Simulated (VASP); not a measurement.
# CaF2 (Fluorite): GW quasiparticle gap, part 5 of 5

Aim: the quasiparticle gap of CaF2 (Fluorite), and what it costs to get it. The cell is of the fluorite type, one of the forms listed for this formula. The start is a cell from a database of measured crystal structures.

VASP 6.6.1, plane waves and PAW; the level of theory is named at each step.

So far, quasiparticle gap on the mesh (eV): step 4 (evGW0, evGW0 on PBE) 11.2; step 5 (evGW, evGW on PBE) 12.3; step 6 (QPGW0, QPGW0 on PBE) 11.4. Also gap on the k-mesh (eV): step 3 (empty bands, functional PBE) 7.30; step 7 (orbitals for another starting point) 7.30.

## (8) Another starting point

This step: HSE06; plane waves and PAW (Ca_sv_GW, F_GW) (VASP 6.6.1).

To see how much the result owes to its start, the ground state is made again with HSE06. A small SIGMA keeps every occupation at zero or full.

The input, INCAR:

```
SYSTEM = CaF2
PREC = Accurate
ENCUT = 520
EDIFF = 1E-08
NELM = 100
ISMEAR = 0
SIGMA = 0.01
LREAL = .FALSE.
ALGO = Normal
LHFCALC = .TRUE.
AEXX = 0.25
GGA = PE
HFSCREEN = 0.2
LASPH = .TRUE.
NBANDS = 18
PRECFOCK = Fast
LORBIT = 11
LWAVE = .TRUE.
LCHARG = .FALSE.
KPAR = 8
```

The input, POSCAR:

```
CaF2
1.0
    0.0000000000      2.7310000000      2.7310000000
    2.7310000000      0.0000000000      2.7310000000
    2.7310000000      2.7310000000      0.0000000000
Ca F
1 2
Direct
    0.0000000000      0.0000000000      0.0000000000
    0.7500000000      0.7500000000      0.7500000000
    0.2500000000      0.2500000000      0.2500000000
```

The input, KPOINTS:

```
Automatic mesh
0
Gamma
4 4 4
0 0 0
```

Potentials, in the order of the species: Ca_sv_GW and F_GW (PBE family, release 64).

The run starts from files that an earlier step left in the folder.

Run with:

```bash
mpirun -np 8 vasp_std
```

The log of the run:

```text
[banner, memory and clock lines left out]
running    8 mpi-ranks, on    1 nodes
 distrk:  each k-point on    1 cores,    8 groups
 distr:  one band on    1 cores,    1 groups

 POSCAR found type information on POSCAR CaF
 POSCAR found :  2 types and       3 ions
 [... a notice as in an earlier step ...]

 LDA part: xc-table for (Slater+PW92), standard interpolation
 found WAVECAR, reading the header
 POSCAR, INCAR and KPOINTS ok, starting setup
 FFT: planning ... GRIDC
 FFT: planning ... GRID_SOFT
 FFT: planning ... GRID
 reading WAVECAR
 the WAVECAR file was read successfully
 initial charge from wavefunction
 entering main loop
       N       E                     dE             d eps       ncg     rms          rms(c)
DAV:   1    -0.265648610195E+02   -0.26565E+02   -0.51874E-01   440   0.115E+01    0.146E+00
DAV:   2    -0.265568144280E+02    0.80466E-02   -0.28574E-02   408   0.186E+00    0.576E-01
DAV:   3    -0.265550268587E+02    0.17876E-02   -0.10464E-02   410   0.891E-01    0.328E-01
DAV:   4    -0.265546728469E+02    0.35401E-03   -0.52705E-04   468   0.249E-01    0.206E-01
DAV:   5    -0.265544700303E+02    0.20282E-03   -0.20405E-04   412   0.143E-01    0.110E-01
DAV:   6    -0.265544194707E+02    0.50560E-04   -0.37893E-05   480   0.698E-02    0.642E-02
DAV:   7    -0.265544019160E+02    0.17555E-04   -0.74333E-06   482   0.338E-02    0.363E-02
DAV:   8    -0.265543970627E+02    0.48533E-05   -0.31734E-06   482   0.201E-02    0.210E-02
DAV:   9    -0.265543959317E+02    0.11310E-05   -0.91305E-07   424   0.119E-02    0.123E-02
DAV:  10    -0.265543957554E+02    0.17632E-06   -0.35662E-07   410   0.754E-03    0.697E-03
DAV:  11    -0.265543958097E+02   -0.54290E-07   -0.12980E-07   406   0.449E-03    0.408E-03
DAV:  12    -0.265543958822E+02   -0.72519E-07   -0.50706E-08   342   0.271E-03    0.238E-03
DAV:  13    -0.265543959350E+02   -0.52802E-07   -0.19626E-08   300   0.168E-03    0.141E-03
DAV:  14    -0.265543959668E+02   -0.31802E-07   -0.83848E-09   264   0.119E-03    0.867E-04
DAV:  15    -0.265543959840E+02   -0.17159E-07   -0.44255E-09   266   0.996E-04    0.533E-04
DAV:  16    -0.265543959941E+02   -0.10106E-07   -0.32384E-09   250   0.863E-04    0.329E-04
DAV:  17    -0.265543959983E+02   -0.42105E-08   -0.23172E-09   230   0.751E-04
   1 F= -.26554396E+02 E0= -.26554396E+02  d E =-.120536E-29
 writing wavefunctions
```

The job ended after 26 s (8 MPI ranks of Intel Xeon 6975P-C (Granite Rapids), shared host; peak memory 2 GiB; 3.4 min of CPU time).

Parts of OUTCAR (step 8):

```text
   k-points           NKPTS =      8   k-points in BZ     NKDIM =     64   number of bands    NBANDS=     18

   NELECT =      24.0000    total number of electrons

  exchange ACFDT corr.  =         0.00000000  see jH, gK, PRB 81, 115126

 E-fermi :  -0.5542

 k-point     1 :       0.0000    0.0000    0.0000
  band No.  band energies     occupation
    ...
      8      -2.8229      2.00000
      9      -2.8226      2.00000
     10      -0.8977      2.00000
     11      -0.8977      2.00000
     12      -0.8973      2.00000
     13       8.7539      0.00000
     14      11.2079      0.00000
     15      11.2079      0.00000
     16      13.4749      0.00000
     17      13.4749      0.00000
    ...

 POSITION                                       TOTAL-FORCE (eV/Angst)
 -----------------------------------------------------------------------------------
      0.00000      0.00000      0.00000        -0.000000      0.000000     -0.000000
      4.09650      4.09650      4.09650         0.000000     -0.000000      0.000000
      1.36550      1.36550      1.36550        -0.000000     -0.000000     -0.000000
 -----------------------------------------------------------------------------------
    total drift:                               -0.000000      0.000000     -0.000000

  FREE ENERGIE OF THE ION-ELECTRON SYSTEM (eV)
  ---------------------------------------------------
  free  energy   TOTEN  =       -26.5543959983 eV

  energy  without entropy=      -26.5543959983  energy(sigma->0) =      -26.55439600

[... 7 parts as in an earlier step ...]

[... 9 further parts left out ...]
```

The k-mesh is coarse for exact exchange; levels may shift by about 0.1 eV on a finer one. The PAW data sets were made with PBE, which is usual practice but a small mismatch for other functionals.

Numbers from this step:

* free energy (TOTEN): -26.55 eV
* Fermi energy: -0.5542 eV
* gap on the k-mesh: 9.386 eV
* least direct gap on the k-mesh: 9.651 eV

## (9) Empty bands, functional HSE06

ALGO = Exact makes the empty bands from the converged ground state in one step. LOPTICS writes the k-derivatives of the orbitals (WAVEDER), which give the long-wavelength limit of the screening.

The input, INCAR:

```
SYSTEM = CaF2
PREC = Accurate
ENCUT = 520
ISMEAR = 0
SIGMA = 0.01
LREAL = .FALSE.
LHFCALC = .TRUE.
AEXX = 0.25
GGA = PE
HFSCREEN = 0.2
LASPH = .TRUE.
NBANDS = 264
PRECFOCK = Fast
ALGO = Exact
NELM = 1
LWAVE = .TRUE.
LCHARG = .FALSE.
LOPTICS = .TRUE.
NEDOS = 1000
CSHIFT = 0.1
```

POSCAR is that of step 8.

KPOINTS is that of step 8.

The run starts from files that an earlier step left in the folder.

Run with:

```bash
mpirun -np 8 vasp_std
```

The log of the run:

```text
[... set-up lines as in an earlier step ...]
 entering main loop
       N       E                     dE             d eps       ncg     rms          rms(c)
DIA:   1    -0.265543960044E+02   -0.26554E+02    0.00000E+00     0   0.000E+00
   1 F= -.26554396E+02 E0= -.26554396E+02  d E =-.724904E-75
 writing wavefunctions
 optical routines
 imaginary and real dielectric function
 recalculating local potential from charge density
 direction            1
 direction            2
 direction            3
```

Elapsed: 92 s, on 8 MPI ranks; peak memory 2.2 GiB; 12 min of CPU time.

OUTCAR, selected parts (step 9):

```text
 POSITION                                       TOTAL-FORCE (eV/Angst)
 -----------------------------------------------------------------------------------
      0.00000      0.00000      0.00000        -0.000000      0.000000     -0.000000
      4.09650      4.09650      4.09650        -0.000000     -0.000000     -0.000000
      1.36550      1.36550      1.36550         0.000000      0.000000      0.000000
 -----------------------------------------------------------------------------------
    total drift:                               -0.000000      0.000000     -0.000000

  FREE ENERGIE OF THE ION-ELECTRON SYSTEM (eV)
  ---------------------------------------------------
  free  energy   TOTEN  =       -26.5543960044 eV

  energy  without entropy=      -26.5543960044  energy(sigma->0) =      -26.55439600

[... 2 parts as in an earlier step ...]

[... 1 further part left out ...]
[key lines of the parts left out:]
E-fermi :  -0.5037
```

## (10) G0W0

This step: G0W0 on HSE06; plane waves and PAW (Ca_sv_GW, F_GW) (VASP 6.6.1).

One pass of GW corrects the levels to first order, with G and W from the starting orbitals.

The input, INCAR:

```
SYSTEM = CaF2
PREC = Accurate
ENCUT = 520
ISMEAR = 0
SIGMA = 0.01
LREAL = .FALSE.
LHFCALC = .TRUE.
AEXX = 0.25
GGA = PE
HFSCREEN = 0.2
LASPH = .TRUE.
NBANDS = 264
PRECFOCK = Fast
ALGO = EVGW0
NELMGW = 1
ENCUTGW = 200
NOMEGA = 64
NBANDSGW = 24
LWAVE = .FALSE.
LCHARG = .FALSE.
```

POSCAR is that of step 9.

KPOINTS is that of step 9.

The WAVECAR or CHGCAR of an earlier step is read.

Run with:

```bash
mpirun -np 8 vasp_std
```

The log of the run:

```text
[banner, memory and clock lines left out]
running    8 mpi-ranks, on    1 nodes
 distrk:  each k-point on    8 cores,    1 groups
 distr:  one band on    1 cores,    8 groups

 POSCAR found type information on POSCAR CaF
 POSCAR found :  2 types and       3 ions
 [... a notice as in an earlier step ...]

 [... a notice as in an earlier step ...]

 LDA part: xc-table for (Slater+PW92), standard interpolation
 found WAVECAR, reading the header
 POSCAR, INCAR and KPOINTS ok, starting setup
 FFT: planning ... GRIDC
 FFT: planning ... GRID_SOFT
 FFT: planning ... GRID
 reading WAVECAR
 the WAVECAR file was read successfully
 initial charge from wavefunction
 available memory per node:     34.65 GB, setting MAXMEM to     35476

 The Fermi energy was updated, please check that it is located mid-gap
 values below the HOMO (VB) or above the LUMO (CB) will cause erroneous energies
 E-fermi :   4.0610

 calculate exact exchange contribution
 the WAVEDER file was read successfully
energies w=
    0.000    0.000    0.991    0.000    1.980    0.000    2.964    0.000
    3.942    0.000    4.912    0.000    5.872    0.000    6.821    0.000
    7.759    0.000    8.683    0.000    9.595    0.000   10.495    0.000
   11.382    0.000   12.257    0.000   13.121    0.000   13.975    0.000
   14.821    0.000   15.658    0.000   16.489    0.000   17.316    0.000
   18.139    0.000   18.961    0.000   19.783    0.000   20.607    0.000
   21.435    0.000   22.270    0.000   23.113    0.000   23.967    0.000
   24.834    0.000   25.719    0.000   26.622    0.000   27.547    0.000
   28.500    0.000   29.482    0.000   30.499    0.000   31.555    0.000
   32.657    0.000   33.810    0.000   35.021    0.000   36.299    0.000
   37.653    0.000   39.095    0.000   40.637    0.000   42.294    0.000
   44.085    0.000   46.030    0.000   48.157    0.000   50.496    0.000
   53.087    0.000   55.978    0.000   59.231    0.000   62.922    0.000
   67.154    0.000   72.061    0.000   77.820    0.000   84.682    0.000
   92.996    0.000  103.279    0.000  116.318    0.000  133.379    0.000
  156.634    0.000  190.153    0.000  242.552    0.000  335.801    0.000
 responsefunction array rank=     272
 LDA part: xc-table for (Slater+PW92), standard interpolation

 min. memory requirement per mpi rank    204.8 MB, per node   1638.2 MB

 allocating   8 responsefunctions rank=   272
 shmem allocating  64 responsefunctions rank=   272
 response function shared by NCSHMEM nodes    1
 Doing            8  frequencies on each core in blocks of           64
NQ=   1    0.0000    0.0000    0.0000,
|.........|.........|.........|.........|.........|.........|.........|.........
 performed        488000 updates of chi_q(r,r)
 total number of BLAS operations        262.12 Gflops
NQ=   2    0.2500    0.0000    0.0000,
|.........|.........|.........|.........|.........|.........|.........|.........
 performed       1432000 updates of chi_q(r,r)
 total number of BLAS operations        804.91 Gflops
NQ=   3    0.5000    0.0000    0.0000,
|.........|.........|.........|.........|.........|.........|.........|.........
 performed       2148000 updates of chi_q(r,r)
 total number of BLAS operations       1210.51 Gflops
NQ=   4    0.2500    0.2500    0.0000,
|.........|.........|.........|.........|.........|.........|.........|.........
 performed       3003000 updates of chi_q(r,r)
 total number of BLAS operations       1666.30 Gflops
NQ=   5    0.5000    0.2500    0.0000,
|.........|.........|.........|.........|.........|.........|.........|.........
 performed       4150000 updates of chi_q(r,r)
 total number of BLAS operations       2258.50 Gflops
NQ=   6   -0.2500    0.2500    0.0000,
|.........|.........|.........|.........|.........|.........|.........|.........
 performed       5170000 updates of chi_q(r,r)
 total number of BLAS operations       2827.60 Gflops
NQ=   7    0.5000    0.5000    0.0000,
|.........|.........|.........|.........|.........|.........|.........|.........
 performed       5835000 updates of chi_q(r,r)
 total number of BLAS operations       3171.26 Gflops
NQ=   8   -0.2500    0.5000    0.2500,
|.........|.........|.........|.........|.........|.........|.........|.........
 performed       6703000 updates of chi_q(r,r)
 total number of BLAS operations       3655.57 Gflops
 resolving degeneracies of screened two electron integrals

 calculate QP shifts <psi_nk| G(iteration)W_0 |psi_nk>: iteration 1
 entering main loop
```

Run time: 28 s. Hardware: 8 MPI ranks; peak memory 2.8 GiB.

Parts of OUTCAR (step 10):

```text
   NELECT =      24.0000    total number of electrons

 E-fermi :   4.0610

 QP shifts <psi_nk| G(iteration)W_0 |psi_nk>: iteration 1
 for sc-GW calculations column KS-energies equals QP-energies in previous step
 and V_xc(KS)=  KS-energies - (<T + V_ion + V_H > + <T+V_H+V_ion>^1  + <V_x>^1)
 k-point   1 :       0.0000    0.0000    0.0000
  band No.  KS-energies  QP-energies   sigma(KS)   V_xc(KS)     V^pw_x(r,r')   Z            occupation Imag(sigma)
    ...
      9      -2.8228      -4.2707     -23.9244     -22.1529     -28.2599       0.8173       2.0000       0.1165
     10      -0.8975      -2.1453     -25.9267     -24.4117     -30.3495       0.8236       2.0000       0.1000
     11      -0.8975      -2.1453     -25.9267     -24.4117     -30.3495       0.8236       2.0000       0.1000
     12      -0.8975      -2.1453     -25.9267     -24.4117     -30.3495       0.8236       2.0000       0.1000
     13       8.7540       9.5869      -7.6026      -8.5260      -4.6423       0.9021       0.0000      -0.0555
     14      11.2079      13.5219     -10.1239     -12.7519      -6.4454       0.8805       0.0000      -0.1042
     15      11.2079      13.5219     -10.1239     -12.7519      -6.4454       0.8805       0.0000      -0.1042
     16      13.4749      16.3543     -13.3307     -16.6684      -9.6461       0.8627       0.0000      -0.1089
    ...

 k-point   2 :       0.2500    0.0000    0.0000
  band No.  KS-energies  QP-energies   sigma(KS)   V_xc(KS)     V^pw_x(r,r')   Z            occupation Imag(sigma)
    ...
      9      -2.3825      -3.8070     -24.3387     -22.6008     -28.6678       0.8197       2.0000       0.1104
     10      -1.4630      -2.7904     -25.0616     -23.4464     -29.3979       0.8218       2.0000       0.1028
     11      -1.1625      -2.4436     -25.6068     -24.0504     -30.0012       0.8231       2.0000       0.1015
     12      -1.1625      -2.4436     -25.6068     -24.0504     -30.0012       0.8231       2.0000       0.1015
     13      10.0996      11.0809      -8.3389      -9.4352      -5.4191       0.8951       0.0000      -0.0580
     14      11.3169      13.6318     -10.3279     -12.9641      -6.6853       0.8781       0.0000      -0.1051
     15      11.3169      13.6318     -10.3279     -12.9641      -6.6853       0.8781       0.0000      -0.1051
     16      13.0224      15.7424     -12.5519     -15.6771      -8.8740       0.8703       0.0000      -0.1002
    ...

[... 8 parts as in an earlier step ...]

[... 8 further parts left out ...]
```

This step gave:

```yaml
quasiparticle_gap_on_the_mesh: 11.42 eV
smallest_direct_quasiparticle_gap_on_the_mesh: 11.73 eV
gap_of_the_starting_orbitals_on_the_mesh: 9.386 eV
```

GW takes the gap from 9.386 to 11.415 eV. That is +938 meV against the one-shot pass on PBE. The value holds for 264 bands, ENCUTGW = 200 eV and this mesh, and isn't shown to be converged in them.

## (11) Summary

This step: GW series: evGW0 on PBE, evGW on PBE, QPGW0 on PBE, G0W0 on HSE06; plane waves and PAW (VASP 6.6.1).

Derived from the runs above.

Cost is wall time times ranks on a shared host, with the step that makes the empty bands. GW runs:

```csv
level,bands,ENCUTGW (eV),NOMEGA,k mesh,starting gap (eV),quasiparticle gap (eV),direct gap (eV),cost (core minutes)
evGW0 on PBE,264,200,64,4x4x4,7.297,11.18,11.49,15.23
evGW on PBE,264,200,64,4x4x4,7.297,12.32,12.63,13.49
QPGW0 on PBE,264,200,64,4x4x4,7.297,11.43,11.77,35.89
G0W0 on HSE06,264,200,64,4x4x4,9.386,11.42,11.73,16
```

## (12) Outcome

| Property | Result |
| --- | --- |
| evGW0 on PBE, 264 bands, ENCUTGW 200 eV, NOMEGA 64, mesh 4×4×4 | 7.297 → 11.176 eV |
| evGW on PBE, 264 bands, ENCUTGW 200 eV, NOMEGA 64, mesh 4×4×4 | 7.297 → 12.316 eV |
| QPGW0 on PBE, 264 bands, ENCUTGW 200 eV, NOMEGA 64, mesh 4×4×4 | 7.297 → 11.431 eV |
| G0W0 on HSE06, 264 bands, ENCUTGW 200 eV, NOMEGA 64, mesh 4×4×4 | 9.386 → 11.415 eV |

evGW0 gives a quasiparticle gap of 11.176 eV on the mesh, 3.88 eV over the PBE gap on the same mesh. On mesh and path the starting valence top lies at (0.5, 0.5, 0) and the conduction bottom at Γ, so the starting gap is indirect. Both points lie on the GW mesh. Over the final values of the levels run here the gap spans 11.2 to 12.3 eV. In evGW0 the first pass, which is the one-shot result, gives 10.478 eV and pass 4 gives 11.176 eV; the last pass changed the gap by +19 meV, so more passes would move it further. In evGW the first pass, which is the one-shot result, gives 10.478 eV and pass 4 gives 12.316 eV; the last pass changed the gap by +101 meV, so more passes would move it further. In QPGW0 the first pass gives 10.442 eV and pass 4 gives 11.431 eV; the last pass changed the gap by +118 meV, so more passes would move it further. One-shot gaps: 10.478 eV from PBE and 11.415 eV from HSE06. The starting gaps span 2.09 eV and the one-shot gaps 0.94 eV. Bands, response cutoff and mesh weren't tested for convergence. Not tabulated here, as repeats of values shown or as unfit to read for their mesh, reference level or band range: eps2 curves (empty bands); eps1 curves and static values (empty bands); gaps (empty bands).

[Lines on the potential files, build, host, timing and source positions are cut from VASP's logs without a mark.]

[Logs are printed without paths, hosts, clocks, repeated set-up lines and the standing remarks that a program may print on its own settings, such as how far it seeks lower states.]

[Hosts, paths, dates, database ids (printed as entryN), source tags and the programs' standing remarks are cut or masked in the printed files.]

[Pressures printed for these runs are not shown converged in the cutoff: they can be off by several GPa and have the wrong sign.]

[In band tables of VASP the shares of atoms and orbitals are scaled to a sum of 1 inside the atoms' spheres.]
